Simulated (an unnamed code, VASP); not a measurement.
# SnS2 (Berndtite-2T) in two plane-wave programs, part 2 of 2

Aim: how closely do two programs agree when they are given the same cell, functional and k mesh? The cell is taken from a series of runs on this material, whose earlier steps may have relaxed, scaled, displaced or heated it; both programs get it as it stands.

VASP 6.6.1 and the unnamed code.

So far: Starting point; VASP: dielectric response, PBEsol.

## (3) the unnamed code: dielectric response, PBEsol

Level of this step: the unnamed code beside VASP: Kohn-Sham DFT, plane waves, PBEsol (unnamed code).

The unnamed code runs on its PAW soft_1 files.

The same cell, functional and mesh now go to the unnamed code, which takes its cutoff from its data sets.

File input.yaml:

```yaml
crystal:
  lattice:
    - [3.6266950282, 0.0, 0.0]
    - [-1.8133475141, 3.1408100262, 0.0]
    - [0.0, 0.0, 5.5702252256]
  atoms:
    - { symbol: Sn, position: [0.0, 0.0, 0.0] }
    - { symbol: S, position: [0.3333333333, 0.6666666667, 0.2644997927] }
    - { symbol: S, position: [0.6666666667, 0.3333333333, 0.7355002073] }
kpoints:
  mp_grid: { grid: [7, 7, 4] }
scf:
  occupations: { method: fixed }
hamiltonian:
  xc: pbesol
  pseudopotentials: { kind: paw, paw: { folder: soft_1 }, xc_functional: pbe }
dielectric: {}
```

Launch:

```
$ dft run input.yaml --threads 4 --pin off --max-ram 8192MiB --backend cpu --events-out ev --progress --plain --runs-dir out
```

Numbers of over 12 decimals in the logs are rounded to 6 here.

What it wrote:

```text
Engine: dft, x86_64-unknown-linux-gnu
Pseudopotentials: kind: paw
Pseudopotential: Sn, paw, valence charge 14, recommended cutoff 420 eV (normal), soft_1/Sn.paw
Pseudopotential: S, paw, valence charge 6, recommended cutoff 420 eV (normal), soft_1/S.paw
Functional definition: PBEsol
  exchange = pbesol_x
  correlation = pbesol_c
Crystal: 3 atoms, lattice volume = 63.449 Å³
Basis set: ecut = 420 eV, 1231 PW (Γ), exchange–correlation on 50×50×80 points (8 copies of the dense FFT grid, shifted against one another)
Bands: 17, of which v1, the nominal top of the filled ones, is band 13 counted from 1 (12 counted from 0)
Symmetry: 12 space group operations
k-points: 60 of 196 (irreducible under 2 space group operations, time reversal used)
Non-local potential: Sn, projectors of the file, l = 0: 2, l = 1: 2, l = 2: 2, l = 3: 1
Non-local potential: S, projectors of the file, l = 0: 2, l = 1: 2, l = 2: 1
PAW form: soft (Blöchl's): semilocal exchange-correlation on the pseudo side does not see the compensation charge
PAW frozen core: Sn, regenerated for the run's functional, and the local potential with it (the file was generated under x = pbe(κ = 0.804, μ = 0.219515), c = pbe(β = 0.066725))
PAW frozen core: S, regenerated for the run's functional, and the local potential with it (the file was generated under x = pbe(κ = 0.804, μ = 0.219515), c = pbe(β = 0.066725))
PAW one-centre angular grid: Sn, 590 points (default); XC on 64 Gauss nodes
PAW one-centre angular grid: S, 110 points (default); XC on 64 Gauss nodes
Initial density: superposition of atomic densities (chi_scale 0.1, normalization cell, long waves kept (reshape's long-wave potential 0.06 eV rms))
Initial wavefunctions: pseudopotential atomic-orbital guess
Functional: x = pbesol(κ = 0.804, μ = 0.123457), c = pbesol(β = 0.046)
SCF iter   1: F=—  HF=-7721.084752 eV  |F-HF|=—  |Δ(HF+E_count)|=         —  Δρ=3.20e-2  dr2=8.01e-1  ethr=3.10e-3  ⟨swp⟩=5.0  Hψ=5024  notcnv=0  defer=109
preconditioner: auto → Resta (q_TF=auto, 2.351 Å⁻¹)  ε∞=3.1  [insulator: Δε(μ)=1.086 eV  Ē_g=16.217 eV  n_scr=22 (ndim 8)  ℏωp=23.8 eV  f_vac=0.000  ε∞_Penn≈3.1]
SCF iter   2: F=—  HF=-7720.892477 eV  |F-HF|=—  |Δ(HF+E_count)|=   1.92e-1  Δρ=1.66e-2  dr2=1.66e-1  ethr=3.08e-3  ⟨swp⟩=2.0  Hψ=1601  notcnv=0  defer=113
SCF iter   3: F=—  HF=-7720.860334 eV  |F-HF|=—  |Δ(HF+E_count)|=   3.21e-2  Δρ=3.24e-3  dr2=4.61e-3  ethr=6.39e-4  ⟨swp⟩=2.0  Hψ=1450  notcnv=0  defer=116
SCF iter   4: F=—  HF=-7720.861214 eV  |F-HF|=—  |Δ(HF+E_count)|=   8.80e-4  Δρ=8.23e-4  dr2=6.36e-4  ethr=1.77e-5  ⟨swp⟩=2.0  Hψ=1866  notcnv=0  defer=120
SCF iter   5: F=—  HF=-7720.861069 eV  |F-HF|=—  |Δ(HF+E_count)|=   1.45e-4  Δρ=2.56e-4  dr2=7.47e-5  ethr=2.45e-6  ⟨swp⟩=2.0  Hψ=1865  notcnv=0  defer=120
SCF iter   6: F=—  HF=-7720.861107 eV  |F-HF|=—  |Δ(HF+E_count)|=   3.84e-5  Δρ=1.73e-4  dr2=4.29e-5  ethr=2.87e-7  ⟨swp⟩=3.1  Hψ=2113  notcnv=0  defer=116
SCF iter   7: F=—  HF=-7720.861098 eV  |F-HF|=—  |Δ(HF+E_count)|=   9.30e-6  Δρ=6.23e-5  dr2=4.88e-6  ethr=1.65e-7  ⟨swp⟩=2.0  Hψ=1249  notcnv=0  defer=75
SCF iter   8: F=—  HF=-7720.861099 eV  |F-HF|=—  |Δ(HF+E_count)|=   6.57e-7  Δρ=5.80e-6  dr2=2.88e-8  ethr=1.88e-8  ⟨swp⟩=2.0  Hψ=1369  notcnv=0  defer=6
SCF iter   9: F=—  HF=-7720.861098 eV  |F-HF|=—  |Δ(HF+E_count)|=   8.61e-7  Δρ=1.52e-6  dr2=3.03e-9  ethr=1.11e-10  ⟨swp⟩=2.8  Hψ=1938  notcnv=0
SCF iter  10: F=-7720.861098 eV  HF=-7720.861098 eV  |F-HF|=1.18e-11  |Δ(HF+E_count)|=   1.76e-9  Δρ=2.79e-7  dr2=5.22e-11  ethr=1.00e-12  ⟨swp⟩=4.4  Hψ=5127  notcnv=0
SCF 1 converged in 10 iterations: F = -7720.861098 eV  dr2 = 5.22e-11
  greatest PAW one-centre occupation: 0.994 electrons in one spin orbital (limit 2), on the Sn atom at site 0 (counted from 0), in its partial waves of l = 2
NSCF: frozen V_eff on 6 k-points
DFPT response loops at Γ: preconditioner auto → Resta (q_TF=auto, 2.351 Å⁻¹)  ε∞=7.6 (no band partly filled); β = 1.00, the filter's whole step (`scf.mixing.beta` (0.50) is not read by the response loops at its default; to damp them type it under 1.00, their step now; it binds the ground state too); Broyden in place of MSR1
── the response to a field inside a basis, on 12×12×8 k-points: an SCF that follows is theirs, and a resumed run solves both again ──
Bands: 14, of which v1, the nominal top of the filled ones, is band 13 counted from 1 (12 counted from 0)
k-points: 312 of 1152 (irreducible under 4 space group operations)
Initial density: handed on by an earlier stage of this run
Initial wavefunctions: pseudopotential atomic-orbital guess (no wavefunctions were taken with the density)
Eigensolver: Dense (312 Hₖ)
SCF iter   1: F=—  HF=-7720.854808 eV  |F-HF|=—  |Δ(HF+E_count)|=         —  Δρ=1.45e-4  dr2=5.72e-6  ethr=1.00e-1
preconditioner: auto → Resta (q_TF=auto, 2.351 Å⁻¹)  ε∞=4.1  [insulator: Δε(μ)=1.000 eV  Ē_g=13.496 eV  n_scr=22 (ndim 8)  ℏωp=23.8 eV  f_vac=0.008  ε∞_Penn≈4.1]
SCF iter   2: F=—  HF=-7720.854809 eV  |F-HF|=—  |Δ(HF+E_count)|=   1.34e-6  Δρ=7.76e-5  dr2=1.29e-6  ethr=2.20e-8
SCF iter   3: F=-7720.854810 eV  HF=-7720.854810 eV  |F-HF|=1.91e-8  |Δ(HF+E_count)|=   7.58e-7  Δρ=1.10e-5  dr2=5.55e-8  ethr=4.95e-9
SCF 1 converged in 3 iterations: F = -7720.854810 eV  dr2 = 5.55e-8
DFPT response loops at Γ: preconditioner auto → Resta (q_TF=auto, 2.351 Å⁻¹)  ε∞=7.7 (no band partly filled); β = 1.00, the filter's whole step (`scf.mixing.beta` (0.50) is not read by the response loops at its default; to damp them type it under 1.00, their step now; it binds the ground state too); Broyden in place of MSR1
SCF converged after 10 iterations
Free energy (F): -7720.861098 eV
Harris-Foulkes:  -7720.861098 eV  (|F-HF|=1.18e-11)
Internal energy: -7720.861098 eV  (E = F + TS)
E sigma→0 (E₀):  -7720.861098 eV
Fermi energy:    7.738299 eV
--- Per-component energies (eV) ---
  E_band       = -96.572116
  E_kinetic    = 380.553730
  E_local      = -1588.230371  (includes V_loc(G=0)·N_el)
  E_nonlocal   = 217.038082
  E_hartree    = 742.922310
  E_xc         = -300.394915
  E_vxc        = -245.359114  (∫ρ·V_xc dr)
  E_paw        = -5482.987901  (= ΣΔE_a)
  E_vpaw       = -346.419203  (= ΣTr[D̂ρ^β])
  E_aug_tail   = 0.000294  (compensation charges beyond the density's cutoff)
  E_ewald      = -1690.171066
  E_core_change = 0.408738  (= ΣΔE_core)
  E_smearing   = -0.000000  (= −TS)
  E_closure    = 0.000000  (closes the sum)
  Σ components = -7720.861098   (vs F -7720.861098, Δ=0.00e0)
--- Band table (eV; the first three rows and the last of 60) ---
  k-point 0: bands = [... 9 lower, 6.7885, 6.9677, 6.9677, 7.7383, 9.3062, 10.9207, 12.8740, 12.8740]
  k-point 1: bands = [... 9 lower, 6.6771, 6.6771, 7.1281, 7.1281, 10.1891, 11.0049, 12.6371, 12.6371]
  k-point 2: bands = [... 9 lower, 6.6180, 6.6180, 7.2383, 7.2383, 10.7559, 11.0597, 12.4225, 12.4225]
  k-point 59: bands = [... 9 lower, 4.5933, 4.7380, 6.2310, 7.2814, 10.0191, 12.4365, 13.5581, 13.6127]
--- Dielectric response (ions clamped): 3 representative field directions + reference, inside a basis on a mesh of 1152 k-points (Σ response iterations 15) ---
  ε∞ (high-frequency dielectric tensor):
        9.633006     0.000000     0.000000
       -0.000000     9.633006    -0.000000
        0.000000    -0.000000     8.707898
  Born effective charges Z* (e; rows j = field, columns β = displacement):
    site 0:
         4.95426    0.00000    0.00000
        -0.00000    4.95426    0.00000
         0.00000    0.00000    2.29609
    site 1:
        -2.47713    0.00000   -0.00000
         0.00000   -2.47713   -0.00000
        -0.00000   -0.00000   -1.14804
    site 2:
        -2.47713   -0.00000   -0.00000
        -0.00000   -2.47713   -0.00000
        -0.00000   -0.00000   -1.14804
  Z* charge neutrality: 1.134e-3 e pre-enforcement
  solved inside a basis spanned on kpoints, on 12×12×8 k-points, its susceptibility summed on 16×16×10: ε∞ is read to err by 3.2e-2, Z* by 2.1e-2 e (field_mesh: kpoints solves on kpoints); Z* is corrected for what the basis lacks
```

Elapsed: 2.6 min, on 4 threads of Intel Xeon at 2.50GHz (Skylake/Cascade Lake), shared host; peak memory 1.5 GiB.

## (4) Differences

Known differences besides the potentials themselves: fixed occupations in the unnamed code, narrow Gaussian smearing in VASP; VASP's response is taken on the typed mesh, the unnamed code refines its own for the field response alone; the cutoff is 420 eV in the unnamed code and 400 eV in VASP; the unnamed code makes its cores anew for this functional, VASP keeps those of its PBE data sets. Total energies have different zeros and are not compared.

Compared:

```tsv
quantity	unnamed code	VASP	difference
ε∞ xx	9.63	9.94	-3.06 %
ε∞ yy	9.63	9.94	-3.06 %
ε∞ zz	8.71	8.72	-0.13 %
```

## (5) Outcome

| Item | Value |
| --- | --- |
| difference in ε∞ xx (dielectric response, PBEsol) | -3.1 % |

The difference in ε∞ xx is -3.1 % (dielectric response, PBEsol), within the 5 % picked in this series as the mark of a large difference. Such differences can come from data sets, numerical settings and the points named under the comparisons, not from the functional's error against experiment.

[Lines on the potential files, build, host, timing and source positions are cut from VASP's logs without a mark.]

[Logs are printed without paths, hosts, clocks, repeated set-up lines and the standing remarks that a program may print on its own settings, such as how far it seeks lower states.]

[Hosts, paths, dates, database ids (printed as entryN), source tags and the programs' standing remarks are cut or masked in the printed files.]

[VASP runs that did not converge can be left out without a line of their own.]
